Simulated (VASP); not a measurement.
# Nb2Pd (Fmmm) in VASP: settings compared, part 2 of 2

VASP 6.6.1. Earlier steps stand in the parts before.

## Step 3: Single point, LDA

The input, INCAR:

```
SYSTEM = Nb2Pd
  PREC = Accurate
  ENCUT = 520
  EDIFF = 1E-7
  ISMEAR = -1
  SIGMA = 0.05
  LREAL = .FALSE.
  LASPH = .TRUE.
  NELM = 60
  ALGO = Fast
  ISIF = 2
  LWAVE = .FALSE.
  LCHARG = .TRUE.
  GGA = CA
  LELF = .TRUE.
  LVHAR = .TRUE.
  NBANDS = 25
```

The input, KPOINTS:

```
regular mesh
0
G
  10 10 10
  0 0 0
```

The input, POSCAR:

```
Nb2Pd
1.0
    0.0000000000      2.1453865249      6.5379233844
    1.8181406000      0.0000000000      6.5379233844
    1.8181406000      2.1453865249      0.0000000000
Pd Nb
1 2
Direct
    0.0000000000      0.0000000000      0.0000000000
    0.6623265800      0.6623265800      0.3376734200
    0.3376734200      0.3376734200      0.6623265800
```

Potentials or basis: VASP PAW LDA potentials, release 64 (Pd, Nb_sv).

Launch:

```
$ cat potpaw_LDA.64/Pd/POTCAR potpaw_LDA.64/Nb_sv/POTCAR > POTCAR
$ mpirun -np 1 vasp_std > vasp.out
```

OUTCAR:

```text
SYSTEM = Nb2Pd
   PREC = Accurate
   ENCUT = 520
   EDIFF = 1E-7
   ISMEAR = -1
   LREAL = .FALSE.
   LASPH = .TRUE.
   NELM = 60
   ISIF = 2
   GGA = CA

 ion  position               nearest neighbor table
   1  0.000  0.000  0.000-   2 2.79   2 2.79   3 2.79   3 2.79   3 3.02   2 3.02   2 3.02   3 3.02

   2  0.662  0.662  0.338-   1 2.79   1 2.79   3 2.93   3 2.93   1 3.02   1 3.02
   3  0.338  0.338  0.662-   1 2.79   1 2.79   2 2.93   2 2.93   1 3.02   1 3.02

  LATTYP: Found a face centered orthorhombic cell.
 ALAT       =     3.6362812000
 B/A-ratio  =     1.1799893391
 C/A-ratio  =     3.5959393814

  Lattice vectors:

 A1 = (   0.0000000000,   2.1453865249,   6.5379233844)
 A2 = (   1.8181406000,   0.0000000000,   6.5379233844)
 A3 = (   1.8181406000,   2.1453865249,   0.0000000000)

Analysis of symmetry for initial positions (statically):
=====================================================================
 Subroutine PRICEL returns:
 Original cell was already a primitive cell.

 Routine SETGRP: Setting up the symmetry group for a
 face centered orthorhombic supercell.

 Subroutine GETGRP returns: Found  8 space group operations
 (whereof  8 operations were pure point group operations)
 out of a pool of  8 trial point group operations.

The static configuration has the point symmetry D_2h.

Analysis of symmetry for dynamics (positions and initial velocities):
=====================================================================
 Subroutine PRICEL returns:
 Original cell was already a primitive cell.

 Routine SETGRP: Setting up the symmetry group for a
 face centered orthorhombic supercell.

 Subroutine GETGRP returns: Found  8 space group operations
 (whereof  8 operations were pure point group operations)
 out of a pool of  8 trial point group operations.

The dynamic configuration has the point symmetry D_2h.

 Subroutine INISYM returns: Found  8 space group operations
 (whereof  8 operations are pure point group operations),
 and found     1 'primitive' translations

----------------------------------------------------------------------------------------

                                     Primitive cell

  volume of cell :      51.0038

  direct lattice vectors                    reciprocal lattice vectors
     0.000000000  2.145386525  6.537923384    -0.275006234  0.233058236  0.076476883
     1.818140600  0.000000000  6.537923384     0.275006234 -0.233058236  0.076476883
     1.818140600  2.145386525  0.000000000     0.275006234  0.233058236 -0.076476883

  length of vectors
     6.880924758  6.786020735  2.812173285     0.368501403  0.368501403  0.368501403

  position of ions in fractional coordinates (direct lattice)
     0.000000000  0.000000000  0.000000000
     0.662326580  0.662326580  0.337673420
     0.337673420  0.337673420  0.662326580

  ion indices of the primitive-cell ions
   primitive index   ion index
                 1           1
                 2           2
                 3           3

----------------------------------------------------------------------------------------

 KPOINTS: regular mesh

Automatic generation of k-mesh.
 Grid dimensions read from file:
 generate k-points for:   10   10   10

 Generating k-lattice:

  Cartesian coordinates                     Fractional coordinates (reciprocal lattice)
    -0.027500623  0.023305824  0.007647688     0.100000000 -0.000000000  0.000000000
     0.027500623 -0.023305824  0.007647688    -0.000000000  0.100000000  0.000000000
     0.027500623  0.023305824 -0.007647688     0.000000000  0.000000000  0.100000000

  Length of vectors
     0.036850140  0.036850140  0.036850140

  Shift w.r.t. Gamma in fractional coordinates (k-lattice)
     0.000000000  0.000000000  0.000000000

 Subroutine IBZKPT returns following result:
 ===========================================

 Found    171 irreducible k-points:

 Following reciprocal coordinates:
            Coordinates               Weight
  0.000000  0.000000  0.000000      1.000000
  0.100000  0.000000  0.000000      8.000000
  0.200000  0.000000  0.000000      8.000000
  0.300000  0.000000  0.000000      8.000000
  0.400000  0.000000  0.000000      8.000000
  0.500000  0.000000  0.000000      4.000000
[... 16 lines left out ...]
  0.300000  0.300000  0.000000      2.000000
  0.400000  0.300000  0.000000      8.000000
 [... further k-points ...]
   k-points           NKPTS =    171   k-points in BZ     NKDIM =    171   number of bands    NBANDS=     25
   number of dos      NEDOS =    301   number of ions     NIONS =      3
   total plane-waves  NPLWV =  64800
   dimension x,y,z NGX =    54 NGY =   50 NGZ =   24
   dimension x,y,z NGXF=   108 NGYF=  100 NGZF=   48
   ions per type =               1   2
   NGX,Y,Z   is equivalent  to a cutoff of  13.05, 12.25, 14.19 a.u.
   NGXF,Y,Z  is equivalent  to a cutoff of  26.09, 24.50, 28.38 a.u.
 SYSTEM =  Nb2Pd
   PREC   = accura    normal or accurate (medium, high low for compatibility)
   ISTART =      0    job   : 0-new  1-cont  2-samecut
   ICHARG =      2    charge: 1-file 2-atom 10-const
   ISPIN  =      1    spin polarized calculation?
   LNONCOLLINEAR =      F non collinear calculations
   LSORBIT =      F    spin-orbit coupling
   LASPH  =      T    aspherical Exc in radial PAW
   ENCUT  =  520.0 eV  38.22 Ry    6.18 a.u.  12.79 12.62  5.23*2*pi/ulx,y,z
   NELM   =     60;   NELMIN=  2; NELMDL= -5     # of ELM steps
   EDIFF  = 0.1E-06   stopping-criterion for ELM
   LREAL  =      F    real-space projection
   EDIFFG = 0.1E-05   stopping-criterion for IOM
   NSW    =      0    number of steps for IOM
   IBRION =     -1    ionic relax: 0-MD 1-quasi-New 2-CG
   NFREE  =      0    steps in history (QN), initial steepest desc. (CG)
   ISIF   =      2    stress and relaxation
   ISYM   =      2    0-nonsym 1-usesym 2-fastsym
   POTIM  = 0.5000    time-step for ionic-motion
   TEBEG  =    0.0;   TEEND  =   0.0 temperature during run
   PSTRESS=    0.0 pullay stress
   NELECT =      36.0000    total number of electrons
   NUPDOWN=      -1.0000    fix difference up-down
   EMIN   =  10.00;   EMAX   =-10.00  energy-range for DOS
   EFERMI =   0.00;   METHOD = LEGACY
   ISMEAR =    -1;   SIGMA  =   0.05  broadening in eV -4-tet -1-fermi 0-gaus
   EFERMI_NEDOS =   21; number of points for ismear=-14 and -15
   IALGO  =     68    algorithm
   IMIX   =      4    mixing-type and parameters
     AMIX     =   0.40;   BMIX     =  1.00
     AMIX_MAG =   1.60;   BMIX_MAG =  1.00
  volume/ion in A,a.u.               =      17.00       114.73
  Fermi-wavevector in a.u.,A,eV,Ry     =   1.457610  2.754484 28.907310  2.124627
  Thomas-Fermi vector in A             =   2.574391
   LORBIT       =      0    0 simple, 1 ext, 2 COOP (PROOUT), +10 PAW based schemes
   GGA     = CA    functional components
   LHFCALC =     F    Hartree Fock is set to
   AEXX    =    0.0000 exact exchange contribution
   IVDW    =     0    specifies the selected vdW correction
   LEPSILON=     F    determine dielectric tensor
   LRPA    =     F    only Hartree local field effects (RPA)
 non-spin polarized calculation
 RMM-DIIS sequential band-by-band and
  energy-cutoff  :      520.00
  volume of cell :       51.00
 maximum number of plane-waves:      1388
 NGX is ok and might be reduce to    54
   NGX = 25   NGY = 25   NGZ = 11

 number of electron      36.0000000 magnetization

 Free energy of the ion-electron system (eV)
  ---------------------------------------------------
  ext. energy  EPLUGINS =         0.00000000
  ---------------------------------------------------
  free energy    TOTEN  =       -29.67945768 eV

  energy without entropy =      -29.66307226  energy(sigma->0) =      -29.67126497

 E-fermi :  10.8405     XC(G=0): -12.9252

 val. band max:       10.8369729371   @ k =  -0.1000   0.1000   0.2000
 cond. band min:      10.8425685662   @ k =  -0.2000   0.3000   0.1000
 fundamental gap:      0.0055956291
 Fermi energy:        10.8404790698

 k-point     1 :       0.0000    0.0000    0.0000
  band No.  band energies     occupation
      1     -43.5704      2.00000
      2     -43.4527      2.00000
      3     -20.0920      2.00000
      4     -19.4633      2.00000
      5     -19.3199      2.00000
      6     -19.1177      2.00000
[... 661 lines left out ...]
     24      14.8462      0.00000
     25      15.0705      0.00000

 [... further k-points ...]

------------------------ aborting loop because EDIFF is reached ----------------------------------------

  FORCE on cell =-STRESS in cart. coord.  units (eV):
  Direction    XX          YY          ZZ          XY          YZ          ZX
  --------------------------------------------------------------------------------------
  -------------------------------------------------------------------------------------
  Total       -3.4934673     -3.5807356     -3.4498670      0.0000000      0.0000000      0.0000000
  in kB     -109.7398662   -112.4812141   -108.3702571      0.0000000      0.0000000      0.0000000
  external PRESSURE =    -110.1971125 kB  Pullay stress =       0.0000000 kB

 VOLUME and BASIS-vectors are now :
 -----------------------------------------------------------------------------
  energy-cutoff  :      520.00
  volume of cell :       51.00
      direct lattice vectors                 reciprocal lattice vectors
     0.000000000  2.145386525  6.537923384    -0.275006234  0.233058236  0.076476883
     1.818140600  0.000000000  6.537923384     0.275006234 -0.233058236  0.076476883
     1.818140600  2.145386525  0.000000000     0.275006234  0.233058236 -0.076476883

 POSITION                                       TOTAL-FORCE (eV/Angst)
 -----------------------------------------------------------------------------------
      0.00000      0.00000      0.00000        -0.000000      0.000000     -0.000000
      1.81814      2.14539      8.66048         0.000000     -0.000000     -0.056452
      1.81814      2.14539      4.41537         0.000000     -0.000000      0.056452
 -----------------------------------------------------------------------------------
    total drift:                               -0.000000     -0.000000      0.000000

  FREE ENERGIE OF THE ION-ELECTRON SYSTEM (eV)
  ---------------------------------------------------
  free  energy   TOTEN  =       -29.6794576834 eV

  energy  without entropy=      -29.6630722577  energy(sigma->0) =      -29.67126497
```

OSZICAR:

```text
N       E                     dE             d eps       ncg     rms          rms(c)
DAV:   1     0.405374681823E+03    0.40537E+03   -0.19128E+04  8558   0.148E+03
DAV:   2    -0.169712748476E+01   -0.40707E+03   -0.39522E+03 10630   0.590E+02
DAV:   3    -0.298830900172E+02   -0.28186E+02   -0.27524E+02 16185   0.118E+02
[... 40 lines left out ...]
RMM:  44    -0.296794572397E+02   -0.16231E-06   -0.15982E-06  7850   0.633E-03    0.214E-03
RMM:  45    -0.296794573700E+02   -0.13028E-06   -0.13328E-06  7907   0.581E-03    0.197E-03
RMM:  46    -0.296794574845E+02   -0.11452E-06   -0.12409E-06  7548   0.487E-03    0.138E-03
RMM:  47    -0.296794575875E+02   -0.10303E-06   -0.10680E-06  7128   0.455E-03    0.138E-03
RMM:  48    -0.296794576834E+02   -0.95843E-07   -0.99898E-07  6378   0.416E-03
   1 F= -.29679458E+02 E0= -.29671265E+02  d E =-.163854E-01
```

Run time: 25 min. Hardware: 1 thread of AMD EPYC 7R13 (Zen 3), shared host; peak memory 0.33 GiB.

What came out:

* Free energy: -29.6795 eV
* Pressure: -11.0 GPa
* Largest force: 0.056 eV/Å
* Band gap on the k mesh: zero (bands 18 and 19 overlap by 1.80 eV)

Forces on the atoms (eV/Å):
```
Pd   0.000  0.000  0.000
Nb   0.000  0.000 -0.056
Nb   0.000  0.000  0.056
```

Caveat: the cell stands under tension.
